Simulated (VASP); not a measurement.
# Ta2O5 (I-42m) in VASP: notebook, part 2 of 2

VASP 6.6.1. The steps go on from the part before.

## 4. Single point, PBEsol (atoms displaced along a vibrational mode, the cell strained)

INCAR

```
SYSTEM = Ta2O5
ALGO = Normal
EDIFF = 1E-6
ENCUT = 520
GGA = PS
ISIF = 2
ISMEAR = 0
LASPH = .True.
LCHARG = .False.
LREAL = .False.
LWAVE = .False.
NBANDS = 35
NELM = 80
PREC = Accurate
SIGMA = 0.05
```

KPOINTS

```
k-points
0
Gamma
  8 8 8
  0 0 0
```

POSCAR

```
Ta2O5
1.0
   -2.6904838206      2.6904838206      4.7884217886
    2.6904838206     -2.6904838206      4.7884217886
    2.6904838206      2.6904838206     -4.7884217886
Ta O
2 5
Direct
    0.1967529825      0.1967529825      0.0000000000
    0.8032470175      0.8032470175      0.0000000000
    0.0000000000      0.0000000000      0.0000000000
    0.4756579021     -0.0749315692      0.0000000000
   -0.0749315692      0.4756579021      0.0000000000
    0.0749315692      0.0749315692      0.5505894714
    0.5243420979      0.5243420979      0.4494105286
```

Potentials or basis: VASP PAW PBE potentials, release 64 (Ta_pv, O).

The run is started by

```sh
$ cat potpaw_PBE.64/Ta_pv/POTCAR potpaw_PBE.64/O/POTCAR > POTCAR
$ mpirun -np 1 vasp_std > vasp.out
```

OUTCAR:

```text
SYSTEM = Ta2O5
   EDIFF = 1E-6
   ENCUT = 520
   GGA = PS
   ISIF = 2
   ISMEAR = 0
   LASPH = .True.
   LREAL = .False.
   NELM = 80
   PREC = Accurate

 ion  position               nearest neighbor table
   1  0.197  0.197  0.000-   3 1.88   6 1.97   7 1.97   4 2.10   5 2.10
   2  0.803  0.803  0.000-   3 1.88   4 1.97   5 1.97   7 2.10   6 2.10
   3  0.000  0.000  0.000-   1 1.88   2 1.88
   4  0.476  0.925  0.000-   2 1.97   1 2.10
   5  0.925  0.476  0.000-   2 1.97   1 2.10
   6  0.075  0.075  0.551-   1 1.97   2 2.10
   7  0.524  0.524  0.449-   1 1.97   2 2.10

  LATTYP: Found a body centered tetragonal cell.
 ALAT       =     5.3809676412
 C/A-ratio  =     1.7797623431

  Lattice vectors:

 A1 = (  -2.6904838206,   2.6904838206,   4.7884217886)
 A2 = (   2.6904838206,  -2.6904838206,   4.7884217886)
 A3 = (   2.6904838206,   2.6904838206,  -4.7884217886)

Analysis of symmetry for initial positions (statically):
=====================================================================
 Subroutine PRICEL returns:
 Original cell was already a primitive cell.

 Routine SETGRP: Setting up the symmetry group for a
 body centered tetragonal supercell.

 Subroutine GETGRP returns: Found  8 space group operations
 (whereof  8 operations were pure point group operations)
 out of a pool of 16 trial point group operations.

The static configuration has the point symmetry D_2d.

Analysis of symmetry for dynamics (positions and initial velocities):
=====================================================================
 Subroutine PRICEL returns:
 Original cell was already a primitive cell.

 Routine SETGRP: Setting up the symmetry group for a
 body centered tetragonal supercell.

 Subroutine GETGRP returns: Found  8 space group operations
 (whereof  8 operations were pure point group operations)
 out of a pool of 16 trial point group operations.
[... 133 lines left out ...]
  Fermi-wavevector in a.u.,A,eV,Ry     =   1.180606  2.231021 18.964207  1.393830
  Thomas-Fermi vector in A             =   2.316895
   LORBIT       =      0    0 simple, 1 ext, 2 COOP (PROOUT), +10 PAW based schemes
   GGA     = PS    functional components
   LHFCALC =     F    Hartree Fock is set to
   AEXX    =    0.0000 exact exchange contribution
   IVDW    =     0    specifies the selected vdW correction
   LEPSILON=     F    determine dielectric tensor
   LRPA    =     F    only Hartree local field effects (RPA)
 non-spin polarized calculation
 Gauss-broadening in eV      SIGMA  =   0.05
  energy-cutoff  :      520.00
  volume of cell :      138.65
 maximum number of plane-waves:      3772
 NGX is ok and might be reduce to    48
   NGX = 23   NGY = 23   NGZ = 23

 number of electron      52.0000000 magnetization

 Free energy of the ion-electron system (eV)
  ---------------------------------------------------
  ext. energy  EPLUGINS =         0.00000000
  ---------------------------------------------------
  free energy    TOTEN  =       -69.31586989 eV

  energy without entropy =      -69.31586989  energy(sigma->0) =      -69.31586989

 E-fermi :  -0.9625     XC(G=0):  -8.1648

 val. band max:       -1.2662962304   @ k =   0.5000   0.5000   0.5000
 cond. band min:       0.8245693680   @ k =   0.0000   0.0000   0.0000
 fundamental gap:      2.0908655984
 Fermi energy:        -0.9625459014

 k-point     1 :       0.0000    0.0000    0.0000
  band No.  band energies     occupation
      1     -36.2642      2.00000
      2     -36.1673      2.00000
      3     -35.9866      2.00000
      4     -35.9866      2.00000
      5     -35.9141      2.00000
      6     -35.9141      2.00000
[... 901 lines left out ...]
     34       4.8245      0.00000
     35       5.5936      0.00000

 [... further k-points ...]

------------------------ aborting loop because EDIFF is reached ----------------------------------------

  FORCE on cell =-STRESS in cart. coord.  units (eV):
  Direction    XX          YY          ZZ          XY          YZ          ZX
  --------------------------------------------------------------------------------------
  -------------------------------------------------------------------------------------
  Total      -18.2183924    -18.2183924     -5.3315812      0.0000000      0.0000000      0.0000000
  in kB     -210.5268421   -210.5268421    -61.6103182      0.0000000      0.0000000      0.0000000
  external PRESSURE =    -160.8880008 kB  Pullay stress =       0.0000000 kB

 VOLUME and BASIS-vectors are now :
 -----------------------------------------------------------------------------
  energy-cutoff  :      520.00
  volume of cell :      138.65
      direct lattice vectors                 reciprocal lattice vectors
    -2.690483821  2.690483821  4.788421789     0.000000000  0.185840181  0.104418537
     2.690483821 -2.690483821  4.788421789     0.185840181  0.000000000  0.104418537
     2.690483821  2.690483821 -4.788421789     0.185840181  0.185840181  0.000000000

 POSITION                                       TOTAL-FORCE (eV/Angst)
 -----------------------------------------------------------------------------------
      0.00000      0.00000      1.88427         0.000000     -0.000000      3.222702
      0.00000      0.00000      7.69257         0.000000     -0.000000     -3.222702
      0.00000      0.00000      0.00000         0.000000     -0.000000     -0.000000
      1.20913     -1.20913      6.70727        -0.203385      0.203385      1.224517
     -1.20913      1.20913      6.70727         0.203385     -0.203385      1.224517
      1.48135      1.48135     -1.91885         0.203385      0.203385     -1.224517
      1.20913      1.20913      2.86958        -0.203385     -0.203385     -1.224517
 -----------------------------------------------------------------------------------
    total drift:                               -0.000000     -0.000000     -0.000000

  FREE ENERGIE OF THE ION-ELECTRON SYSTEM (eV)
  ---------------------------------------------------
  free  energy   TOTEN  =       -69.3158698912 eV

  energy  without entropy=      -69.3158698912  energy(sigma->0) =      -69.31586989
```

stdout:

```text
POSCAR found type information on POSCAR TaO
 POSCAR found :  2 types and       7 ions
 scaLAPACK will be used
 -----------------------------------------------------------------------------
|                                                                             |
|                                                                             |
|     You enforced a specific xc type in the INCAR file but a different       |
|     I HOPE YOU KNOW WHAT YOU ARE DOING!                                     |
|                                                                             |
 -----------------------------------------------------------------------------

 LDA part: xc-table for (Slater+PW92), standard interpolation
 POSCAR, INCAR and KPOINTS ok, starting setup
 FFT: planning ... GRIDC
 FFT: planning ... GRID_SOFT
 FFT: planning ... GRID
 WAVECAR not read
 entering main loop
```

Run time: 7.3 min. Hardware: 1 thread of Intel Xeon Platinum 8488C (Sapphire Rapids), shared host; peak memory 0.46 GiB.

What came out:

```yaml
Free_energy: -69.3159 eV
Pressure: -16.1 GPa
Largest_force: 3.223 eV/Å
Band_gap_on_the_k_mesh: 2.09 eV (least direct gap 2.13 eV)
```

Forces in eV/Å, atoms in the order of the input:
```
Ta   0.000  0.000  3.223
Ta   0.000  0.000 -3.223
O    0.000  0.000  0.000
O   -0.203  0.203  1.225
O    0.203 -0.203  1.225
O    0.203  0.203 -1.225
O   -0.203 -0.203 -1.225
```

Stress tensor (GPa, compression positive):
```
-21.05   0.00   0.00
  0.00 -21.05   0.00
  0.00   0.00  -6.16
```

Caveat: the cell differs from its parent crystal (atoms displaced along a vibrational mode, the cell strained); the stress differs along the axes, from -21 to -6 GPa; the PAW data sets were made with another functional, which shifts forces and pressure a little; spin-orbit coupling is left out, which moves the levels of the heavy elements. A k mesh can miss the band edges.

## 5. Single point, PBEsol (atoms displaced along a vibrational mode, the cell strained)

INCAR

```
SYSTEM = Ta2O5
PREC = Accurate
ENCUT = 520
EDIFF = 1E-7
ISMEAR = 0
SIGMA = 0.05
LREAL = .False.
LASPH = .True.
NELM = 100
ALGO = Normal
ISIF = 2
LWAVE = .False.
LCHARG = .False.
GGA = PS
NBANDS = 35
```

KPOINTS

```
regular mesh
0
Gamma
  8 8 8
  0 0 0
```

POSCAR

```
Ta2O5
1.0
   -2.6904838206      2.6904838206      4.7884217886
    2.6904838206     -2.6904838206      4.7884217886
    2.6904838206      2.6904838206     -4.7884217886
Ta O
2 5
Direct
    0.1967529825      0.1967529825      0.0000000000
    0.8032470175      0.8032470175      0.0000000000
    0.0000000000      0.0000000000      0.0000000000
    0.4837703469     -0.0499592674      0.0000000000
   -0.0499592674      0.4837703469      0.0000000000
    0.0499592674      0.0499592674      0.5337296143
    0.5162296531      0.5162296531      0.4662703857
```

Potentials or basis: VASP PAW PBE potentials, release 64 (Ta_pv, O).

The run is started by

```sh
$ cat potpaw_PBE.64/Ta_pv/POTCAR potpaw_PBE.64/O/POTCAR > POTCAR
$ mpirun -np 1 vasp_std > vasp.out
```

OUTCAR:

```text
SYSTEM = Ta2O5
   PREC = Accurate
   ENCUT = 520
   EDIFF = 1E-7
   ISMEAR = 0
   LREAL = .False.
   LASPH = .True.
   NELM = 100
   ISIF = 2
   GGA = PS

 ion  position               nearest neighbor table
   1  0.197  0.197  0.000-   3 1.88   6 1.96   7 1.96   4 2.04   5 2.04
   2  0.803  0.803  0.000-   3 1.88   4 1.96   5 1.96   6 2.04   7 2.04
   3  0.000  0.000  0.000-   1 1.88   2 1.88
   4  0.484  0.950  0.000-   2 1.96   1 2.04
   5  0.950  0.484  0.000-   2 1.96   1 2.04
   6  0.050  0.050  0.534-   1 1.96   2 2.04
   7  0.516  0.516  0.466-   1 1.96   2 2.04

  LATTYP: Found a body centered tetragonal cell.
 ALAT       =     5.3809676412
 C/A-ratio  =     1.7797623431

  Lattice vectors:

 A1 = (  -2.6904838206,   2.6904838206,   4.7884217886)
 A2 = (   2.6904838206,  -2.6904838206,   4.7884217886)
 A3 = (   2.6904838206,   2.6904838206,  -4.7884217886)

Analysis of symmetry for initial positions (statically):
=====================================================================
[... 187 lines left out ...]
 fundamental gap:      1.8361428138
 Fermi energy:        -0.6130797472

 k-point     1 :       0.0000    0.0000    0.0000
  band No.  band energies     occupation
      1     -36.1188      2.00000
      2     -36.0180      2.00000
      3     -35.8162      2.00000
      4     -35.8162      2.00000
      5     -35.7348      2.00000
      6     -35.7348      2.00000
[... 901 lines left out ...]
     34       5.0641      0.00000
     35       5.7463      0.00000

 [... further k-points ...]

------------------------ aborting loop because EDIFF is reached ----------------------------------------

  FORCE on cell =-STRESS in cart. coord.  units (eV):
  Direction    XX          YY          ZZ          XY          YZ          ZX
  --------------------------------------------------------------------------------------
  -------------------------------------------------------------------------------------
  Total      -14.1983640    -14.1983640     -2.8163874      0.0000000      0.0000000      0.0000000
  in kB     -164.0724747   -164.0724747    -32.5454153      0.0000000      0.0000000      0.0000000
  external PRESSURE =    -120.2301215 kB  Pullay stress =       0.0000000 kB

 VOLUME and BASIS-vectors are now :
 -----------------------------------------------------------------------------
  energy-cutoff  :      520.00
  volume of cell :      138.65
      direct lattice vectors                 reciprocal lattice vectors
    -2.690483821  2.690483821  4.788421789     0.000000000  0.185840181  0.104418537
     2.690483821 -2.690483821  4.788421789     0.185840181  0.000000000  0.104418537
     2.690483821  2.690483821 -4.788421789     0.185840181  0.185840181  0.000000000

 POSITION                                       TOTAL-FORCE (eV/Angst)
 -----------------------------------------------------------------------------------
      0.00000      0.00000      1.88427         0.000000     -0.000000      2.283639
      0.00000      0.00000      7.69257         0.000000      0.000000     -2.283639
      0.00000      0.00000      0.00000         0.000000     -0.000000      0.000000
      1.25449     -1.25449      6.86569        -0.127906      0.127906      0.441998
     -1.25449      1.25449      6.86569         0.127906     -0.127906      0.441998
      1.43599      1.43599     -2.07727         0.127906      0.127906     -0.441998
      1.25449      1.25449      2.71115        -0.127906     -0.127906     -0.441998
 -----------------------------------------------------------------------------------
    total drift:                                0.000000      0.000000      0.000001

  FREE ENERGIE OF THE ION-ELECTRON SYSTEM (eV)
  ---------------------------------------------------
  free  energy   TOTEN  =       -69.7655896987 eV

  energy  without entropy=      -69.7655896987  energy(sigma->0) =      -69.76558970
```

OSZICAR:

```text
N       E                     dE             d eps       ncg     rms          rms(c)
DAV:   1     0.430720217308E+03    0.43072E+03   -0.27684E+04  4298   0.138E+03
DAV:   2    -0.535632596299E+02   -0.48428E+03   -0.47081E+03  5337   0.374E+02
DAV:   3    -0.840275385756E+02   -0.30464E+02   -0.30300E+02  4670   0.956E+01
DAV:   4    -0.844954478209E+02   -0.46791E+00   -0.46642E+00  5340   0.129E+01
DAV:   5    -0.845034498959E+02   -0.80021E-02   -0.79974E-02  4988   0.164E+00    0.445E+01
DAV:   6    -0.704924440135E+02    0.14011E+02   -0.69740E+01  4876   0.496E+01    0.163E+01
DAV:   7    -0.699400203955E+02    0.55242E+00   -0.54660E+00  4867   0.132E+01    0.120E+01
DAV:   8    -0.698053333274E+02    0.13469E+00   -0.88752E-01  5242   0.752E+00    0.351E+00
DAV:   9    -0.697649002291E+02    0.40433E-01   -0.86067E-02  5115   0.221E+00    0.764E-01
DAV:  10    -0.697637334377E+02    0.11668E-02   -0.16116E-02  5062   0.764E-01    0.201E-01
DAV:  11    -0.697650614755E+02   -0.13280E-02   -0.21118E-03  4752   0.312E-01    0.499E-02
DAV:  12    -0.697653954489E+02   -0.33397E-03   -0.33137E-04  5083   0.120E-01    0.446E-02
DAV:  13    -0.697655784990E+02   -0.18305E-03   -0.14279E-04  4731   0.642E-02    0.164E-02
DAV:  14    -0.697655881889E+02   -0.96899E-05   -0.19811E-05  5382   0.314E-02    0.827E-03
DAV:  15    -0.697655894871E+02   -0.12983E-05   -0.28938E-06  4728   0.113E-02    0.253E-03
DAV:  16    -0.697655896980E+02   -0.21085E-06   -0.66013E-07  4593   0.438E-03    0.794E-04
DAV:  17    -0.697655896987E+02   -0.77398E-09   -0.29866E-08  3101   0.126E-03
   1 F= -.69765590E+02 E0= -.69765590E+02  d E =-.896811E-20
```

Wall time 7.1 min (1 thread of Intel Xeon Platinum 8488C (Sapphire Rapids), shared host); peak memory 0.45 GiB.

Results:

| Quantity | Value |
| --- | --- |
| Free energy | -69.7656 eV |
| Pressure | -12.0 GPa |
| Largest force | 2.284 eV/Å |
| Band gap on the k mesh | 1.84 eV (least direct gap 1.86 eV) |

Forces on the atoms (eV/Å):
```
Ta   0.000  0.000  2.284
Ta   0.000  0.000 -2.284
O    0.000  0.000  0.000
O   -0.128  0.128  0.442
O    0.128 -0.128  0.442
O    0.128  0.128 -0.442
O   -0.128 -0.128 -0.442
```

Levels at points of the mesh, in eV from the valence-band top:
```tsv
k point	band 22	band 23	band 24	band 25	band 26	band 27	band 28	band 29	band 30	band 31
(0.00, 0.00, 0.00)	-1.81	-1.65	-0.95	-0.95	-0.02	1.84	3.06	3.06	3.74	4.31
(0.50, 0.00, 0.00)	-2.15	-1.60	-1.43	-0.57	-0.54	2.78	2.85	3.85	4.06	4.37
(0.50, 0.50, 0.00)	-2.10	-2.08	-2.05	-1.22	-1.16	2.83	3.85	4.25	4.32	4.38
(0.50, 0.50, 0.50)	-1.74	-1.45	-0.97	-0.97	0.00	1.95	3.78	3.78	4.89	5.11
```

Caveat: the cell differs from its parent crystal (atoms displaced along a vibrational mode, the cell strained); the stress differs along the axes, from -16 to -3 GPa; the PAW data sets were made with another functional, which shifts forces and pressure a little; spin-orbit coupling is left out, which moves the levels of the heavy elements. A k mesh can miss the band edges.

## 6. Overview

```tsv
potentials or basis	cell	cutoff (eV)	gap on the mesh (eV)	pressure (GPa)	largest force (eV/Å)
VASP PAW PBE potentials, release 64 (Ta_sv_GW, O)	a = 6.025 Å, angles 129.2, 129.2, 74.7°, 7 atoms, atomic positions A	700	1.82	3.7	0.37
VASP PAW PBE potentials, release 64 (Ta_pv, O)	a = 6.116 Å, angles 127.8, 127.8, 76.9°, 7 atoms, atomic positions A	520	1.60	-9.0	1.56
VASP PAW PBE potentials, release 64 (Ta_pv, O)	a = 6.116 Å, angles 127.8, 127.8, 76.9°, 7 atoms, atomic positions B	520	2.09	-16.1	3.22
VASP PAW PBE potentials, release 64 (Ta_pv, O)	a = 6.116 Å, angles 127.8, 127.8, 76.9°, 7 atoms, atomic positions C	520	1.84	-12.0	2.28
```

Alike in all rows: task single point; level PBEsol; no spin polarisation; k mesh 8 × 8 × 8; smearing gaussian 0.05 eV.

Caveats: the PAW data sets were made with another functional, which shifts forces and pressure a little; spin-orbit coupling is left out, which moves the levels of the heavy elements; the cell stands under pressure (at least some runs); the stress differs along the axes, from -12 to -2 GPa (at least some runs); the stress differs along the axes, from -21 to -6 GPa (at least some runs); the stress differs along the axes, from -16 to -3 GPa (at least some runs).

Total energies depend on the potentials used, so only differences within one code and one set of settings carry meaning.
